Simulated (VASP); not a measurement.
# YIn (P4/mmm) in VASP: single point with PBEsol

Aim: the single point of YIn with PBEsol.

Everything below comes from runs of VASP 6.6.1. Logs are shortened: lines on timing, memory, paths and dates and some standing lists are left out, and cuts for length are marked.

## Step 1: The cell of the first run

Symmetry: P4/mmm, No. 123, tetragonal system. Conventional cell: a = 3.616 Å, b = 3.616 Å, c = 4.030 Å, α = 90.00°, β = 90.00°, γ = 90.00°. Within 4.3 Å of Y (site symmetry 4/mmm) lie 8 In at 3.26 Å and 6 Y at 3.62 to 4.03 Å. In (site symmetry 4/mmm) has 8 Y at 3.26 Å and 6 In at 3.62 to 4.03 Å within 4.3 Å.

## Step 2: Single point, PBEsol (strained)

Contents of INCAR:

```
PREC = Accurate
ENCUT = 520
EDIFF = 1E-6
ISMEAR = 0
SIGMA = 0.1
LREAL = False
LASPH = True
NELM = 100
ALGO = Normal
ISIF = 2
LWAVE = False
LCHARG = False
GGA = PS
NBANDS = 19
```

Contents of KPOINTS:

```
Automatic mesh
0
Gamma
  12 12 10
```

Contents of POSCAR:

```
YIn
1.0
    3.6160113888      0.0000000000      0.0000000000
    0.0000000000      3.6160113888      0.0000000000
    0.0000000000      0.0000000000      4.0303924590
Y In
1 1
Direct
    0.0000000000      0.0000000000      0.0000000000
    0.5000000000      0.5000000000      0.5000000000
```

Potentials or basis: VASP PAW PBE potentials, release 64 (Y_sv, In_d).

Launch:

```bash
$ cat potpaw_PBE.64/Y_sv/POTCAR potpaw_PBE.64/In_d/POTCAR > POTCAR
$ mpirun -np 1 vasp_std > vasp.out
```

OUTCAR:

```text
PREC = Accurate
   ENCUT = 520
   EDIFF = 1E-6
   ISMEAR = 0
   LREAL = False
   LASPH = True
   NELM = 100
   ISIF = 2
   GGA = PS

 ion  position               nearest neighbor table
   1  0.000  0.000  0.000-   2 3.26   2 3.26   2 3.26   2 3.26   2 3.26   2 3.26   2 3.26   2 3.26

   2  0.500  0.500  0.500-   1 3.26   1 3.26   1 3.26   1 3.26   1 3.26   1 3.26   1 3.26   1 3.26

  LATTYP: Found a simple tetragonal cell.
 ALAT       =     3.6160113888
 C/A-ratio  =     1.1145961740

  Lattice vectors:

 A1 = (   3.6160113888,   0.0000000000,   0.0000000000)
 A2 = (   0.0000000000,   3.6160113888,   0.0000000000)
 A3 = (   0.0000000000,   0.0000000000,   4.0303924590)

Analysis of symmetry for initial positions (statically):
=====================================================================
 Subroutine PRICEL returns:
 Original cell was already a primitive cell.

 Routine SETGRP: Setting up the symmetry group for a
 simple tetragonal supercell.

 Subroutine GETGRP returns: Found 16 space group operations
 (whereof 16 operations were pure point group operations)
 out of a pool of 16 trial point group operations.

The static configuration has the point symmetry D_4h.

Analysis of symmetry for dynamics (positions and initial velocities):
=====================================================================
 Subroutine PRICEL returns:
 Original cell was already a primitive cell.

 Routine SETGRP: Setting up the symmetry group for a
 simple tetragonal supercell.

 Subroutine GETGRP returns: Found 16 space group operations
 (whereof 16 operations were pure point group operations)
 out of a pool of 16 trial point group operations.

The dynamic configuration has the point symmetry D_4h.

 Subroutine INISYM returns: Found 16 space group operations
 (whereof 16 operations are pure point group operations),
 and found     1 'primitive' translations

----------------------------------------------------------------------------------------

                                     Primitive cell

  volume of cell :      52.6996

  direct lattice vectors                    reciprocal lattice vectors
     3.616011389  0.000000000  0.000000000     0.276547802  0.000000000  0.000000000
     0.000000000  3.616011389  0.000000000     0.000000000  0.276547802  0.000000000
     0.000000000  0.000000000  4.030392459     0.000000000  0.000000000  0.248114795

  length of vectors
     3.616011389  3.616011389  4.030392459     0.276547802  0.276547802  0.248114795

  position of ions in fractional coordinates (direct lattice)
     0.000000000  0.000000000  0.000000000
     0.500000000  0.500000000  0.500000000

  ion indices of the primitive-cell ions
   primitive index   ion index
                 1           1
                 2           2

----------------------------------------------------------------------------------------

 KPOINTS: Automatic mesh

Automatic generation of k-mesh.
 Grid dimensions read from file:
 generate k-points for:   12   12   10

 Generating k-lattice:

  Cartesian coordinates                     Fractional coordinates (reciprocal lattice)
     0.023045650  0.000000000  0.000000000     0.083333333  0.000000000  0.000000000
     0.000000000  0.023045650  0.000000000     0.000000000  0.083333333  0.000000000
     0.000000000  0.000000000  0.024811480     0.000000000  0.000000000  0.100000000

  Length of vectors
     0.023045650  0.023045650  0.024811480

  Shift w.r.t. Gamma in fractional coordinates (k-lattice)
     0.000000000  0.000000000  0.000000000

 Subroutine IBZKPT returns following result:
 ===========================================

 Found    168 irreducible k-points:

 Following reciprocal coordinates:
            Coordinates               Weight
  0.000000  0.000000  0.000000      1.000000
  0.083333  0.000000  0.000000      4.000000
  0.166667  0.000000  0.000000      4.000000
  0.250000  0.000000  0.000000      4.000000
  0.333333  0.000000  0.000000      4.000000
  0.416667  0.000000  0.000000      4.000000
[... 16 lines left out ...]
  0.333333  0.333333  0.000000      4.000000
  0.416667  0.333333  0.000000      8.000000
 [... further k-points ...]
   k-points           NKPTS =    168   k-points in BZ     NKDIM =    168   number of bands    NBANDS=     19
   number of dos      NEDOS =    301   number of ions     NIONS =      2
   total plane-waves  NPLWV =  23520
   dimension x,y,z NGX =    28 NGY =   28 NGZ =   30
   dimension x,y,z NGXF=    56 NGYF=   56 NGZF=   60
   ions per type =               1   1
   NGX,Y,Z   is equivalent  to a cutoff of  12.87, 12.87, 12.37 a.u.
   NGXF,Y,Z  is equivalent  to a cutoff of  25.75, 25.75, 24.75 a.u.
 SYSTEM =  unknown system
   PREC   = accura    normal or accurate (medium, high low for compatibility)
   ISTART =      0    job   : 0-new  1-cont  2-samecut
   ICHARG =      2    charge: 1-file 2-atom 10-const
   ISPIN  =      1    spin polarized calculation?
   LNONCOLLINEAR =      F non collinear calculations
   LSORBIT =      F    spin-orbit coupling
   LASPH  =      T    aspherical Exc in radial PAW
   ENCUT  =  520.0 eV  38.22 Ry    6.18 a.u.   6.72  6.72  7.49*2*pi/ulx,y,z
   NELM   =    100;   NELMIN=  2; NELMDL= -5     # of ELM steps
   EDIFF  = 0.1E-05   stopping-criterion for ELM
   LREAL  =      F    real-space projection
[... 7 lines left out ...]
   TEBEG  =    0.0;   TEEND  =   0.0 temperature during run
   PSTRESS=    0.0 pullay stress
   NELECT =      24.0000    total number of electrons
   NUPDOWN=      -1.0000    fix difference up-down
   EMIN   =  10.00;   EMAX   =-10.00  energy-range for DOS
   EFERMI =   0.00;   METHOD = LEGACY
   ISMEAR =     0;   SIGMA  =   0.10  broadening in eV -4-tet -1-fermi 0-gaus
   EFERMI_NEDOS =   21; number of points for ismear=-14 and -15
   IALGO  =     38    algorithm
   IMIX   =      4    mixing-type and parameters
     AMIX     =   0.40;   BMIX     =  1.00
     AMIX_MAG =   1.60;   BMIX_MAG =  1.00
  volume/ion in A,a.u.               =      26.35       177.82
  Fermi-wavevector in a.u.,A,eV,Ry     =   1.259533  2.380173 21.584606  1.586424
  Thomas-Fermi vector in A             =   2.393088
   LORBIT       =      0    0 simple, 1 ext, 2 COOP (PROOUT), +10 PAW based schemes
   GGA     = PS    functional components
   LHFCALC =     F    Hartree Fock is set to
   AEXX    =    0.0000 exact exchange contribution
   IVDW    =     0    specifies the selected vdW correction
   LEPSILON=     F    determine dielectric tensor
   LRPA    =     F    only Hartree local field effects (RPA)
 non-spin polarized calculation
 Gauss-broadening in eV      SIGMA  =   0.10
  energy-cutoff  :      520.00
  volume of cell :       52.70
 maximum number of plane-waves:      1444
 NGX is ok and might be reduce to    28
   NGX = 13   NGY = 13   NGZ = 15

 number of electron      23.9999995 magnetization

 Free energy of the ion-electron system (eV)
  ---------------------------------------------------
  ext. energy  EPLUGINS =         0.00000000
  ---------------------------------------------------
  free energy    TOTEN  =       -10.90670702 eV

  energy without entropy =      -10.90199705  energy(sigma->0) =      -10.90435203

 E-fermi :   5.8780     XC(G=0): -10.4193

 val. band max:        5.8714979955   @ k =   0.4167   0.0833   0.5000
 cond. band min:       5.9073864069   @ k =   0.0833   0.0000   0.5000
 fundamental gap:      0.0358884114
 Fermi energy:         5.8779978263

 k-point     1 :       0.0000    0.0000    0.0000
  band No.  band energies     occupation
      1     -36.9457      2.00000
      2     -16.9631      2.00000
      3     -16.8308      2.00000
      4     -16.8308      2.00000
      5      -8.4878      2.00000
      6      -8.4295      2.00000
[... 11 lines left out ...]
     18       9.8336      0.00000
     19      12.4406      0.00000

 k-point     2 :       0.0833    0.0000    0.0000
  band No.  band energies     occupation
      1     -36.9443      2.00000
      2     -16.9614      2.00000
      3     -16.8521      2.00000
      4     -16.8292      2.00000
      5      -8.4793      2.00000
      6      -8.4248      2.00000
[... 11 lines left out ...]
     18      10.4690      0.00000
     19      12.8627      0.00000

 k-point     3 :       0.1667    0.0000    0.0000
  band No.  band energies     occupation
      1     -36.9406      2.00000
      2     -16.9566      2.00000
      3     -16.9096      2.00000
      4     -16.8248      2.00000
      5      -8.4613      2.00000
      6      -8.4066      2.00000
[... 11 lines left out ...]
     18      11.2498      0.00000
     19      13.4031      0.00000

 k-point     4 :       0.2500    0.0000    0.0000
  band No.  band energies     occupation
      1     -36.9354      2.00000
      2     -16.9869      2.00000
      3     -16.9501      2.00000
      4     -16.8188      2.00000
      5      -8.4473      2.00000
      6      -8.3779      2.00000
[... 11 lines left out ...]
     18      12.0881      0.00000
     19      13.4279      0.00000

 k-point     5 :       0.3333    0.0000    0.0000
  band No.  band energies     occupation
      1     -36.9303      2.00000
      2     -17.0629      2.00000
      3     -16.9436      2.00000
      4     -16.8128      2.00000
      5      -8.4388      2.00000
      6      -8.3870      2.00000
[... 11 lines left out ...]
     18      12.8530      0.00000
     19      13.0016      0.00000
[... 334 lines left out ...]
      2     -17.0940      2.00000
      3     -16.9521      2.00000
      4     -16.9212      2.00000
      5      -8.4291      2.00000
      6      -8.4087      2.00000
[... 11 lines left out ...]
     18      12.5035      0.00000
     19      12.6313      0.00000

 k-point    22 :       0.5000    0.2500    0.0000
  band No.  band energies     occupation
      1     -36.9152      2.00000
      2     -17.1131      2.00000
      3     -16.9497      2.00000
      4     -16.9191      2.00000
      5      -8.4338      2.00000
      6      -8.4113      2.00000
[... 11 lines left out ...]
     18      12.2796      0.00000
     19      12.4702      0.00000

 k-point    23 :       0.3333    0.3333    0.0000
  band No.  band energies     occupation
      1     -36.9153      2.00000
      2     -17.0354      2.00000
      3     -17.0254      2.00000
      4     -16.9185      2.00000
      5      -8.4377      2.00000
      6      -8.4098      2.00000
[... 11 lines left out ...]
     18      12.1402      0.00000
     19      12.5614      0.00000

 k-point    24 :       0.4167    0.3333    0.0000
  band No.  band energies     occupation
      1     -36.9116      2.00000
      2     -17.0821      2.00000
      3     -17.0223      2.00000
      4     -16.9123      2.00000
      5      -8.4533      2.00000
      6      -8.4164      2.00000
[... 11 lines left out ...]
     18      11.7120      0.00000
     19      12.1013      0.00000

 [... further k-points ...]

------------------------ aborting loop because EDIFF is reached ----------------------------------------

  FORCE on cell =-STRESS in cart. coord.  units (eV):
  Direction    XX          YY          ZZ          XY          YZ          ZX
  --------------------------------------------------------------------------------------
  -------------------------------------------------------------------------------------
  Total       -0.7819883     -0.7819883     -0.6332437      0.0000000      0.0000000      0.0000000
  in kB      -23.7740903    -23.7740903    -19.2519422      0.0000000      0.0000000      0.0000000
  external PRESSURE =     -22.2667076 kB  Pullay stress =       0.0000000 kB

 VOLUME and BASIS-vectors are now :
 -----------------------------------------------------------------------------
  energy-cutoff  :      520.00
  volume of cell :       52.70
      direct lattice vectors                 reciprocal lattice vectors
     3.616011389  0.000000000  0.000000000     0.276547802  0.000000000  0.000000000
     0.000000000  3.616011389  0.000000000     0.000000000  0.276547802  0.000000000
     0.000000000  0.000000000  4.030392459     0.000000000  0.000000000  0.248114795

 POSITION                                       TOTAL-FORCE (eV/Angst)
 -----------------------------------------------------------------------------------
      0.00000      0.00000      0.00000         0.000000      0.000000      0.000000
      1.80801      1.80801      2.01520         0.000000      0.000000      0.000000
 -----------------------------------------------------------------------------------
    total drift:                                0.000000      0.000000      0.000000

  FREE ENERGIE OF THE ION-ELECTRON SYSTEM (eV)
  ---------------------------------------------------
  free  energy   TOTEN  =       -10.9067070190 eV

  energy  without entropy=      -10.9019970492  energy(sigma->0) =      -10.90435203
```

Run time: 96 s. Hardware: 1 thread of Intel Xeon Platinum 8259CL at 2.50GHz (Skylake/Cascade Lake), shared host; peak memory 0.32 GiB.

What came out:

```yaml
Free_energy: -10.9067 eV
Pressure: -2.2 GPa
Band_gap_on_the_k_mesh: zero (bands 12 and 13 overlap by 2.65 eV)
```

Caveat: the cell differs from its parent crystal (strained); the PAW data sets were made with another functional, which shifts forces and pressure a little; spin-orbit coupling is left out, which moves the levels of the heavy elements.
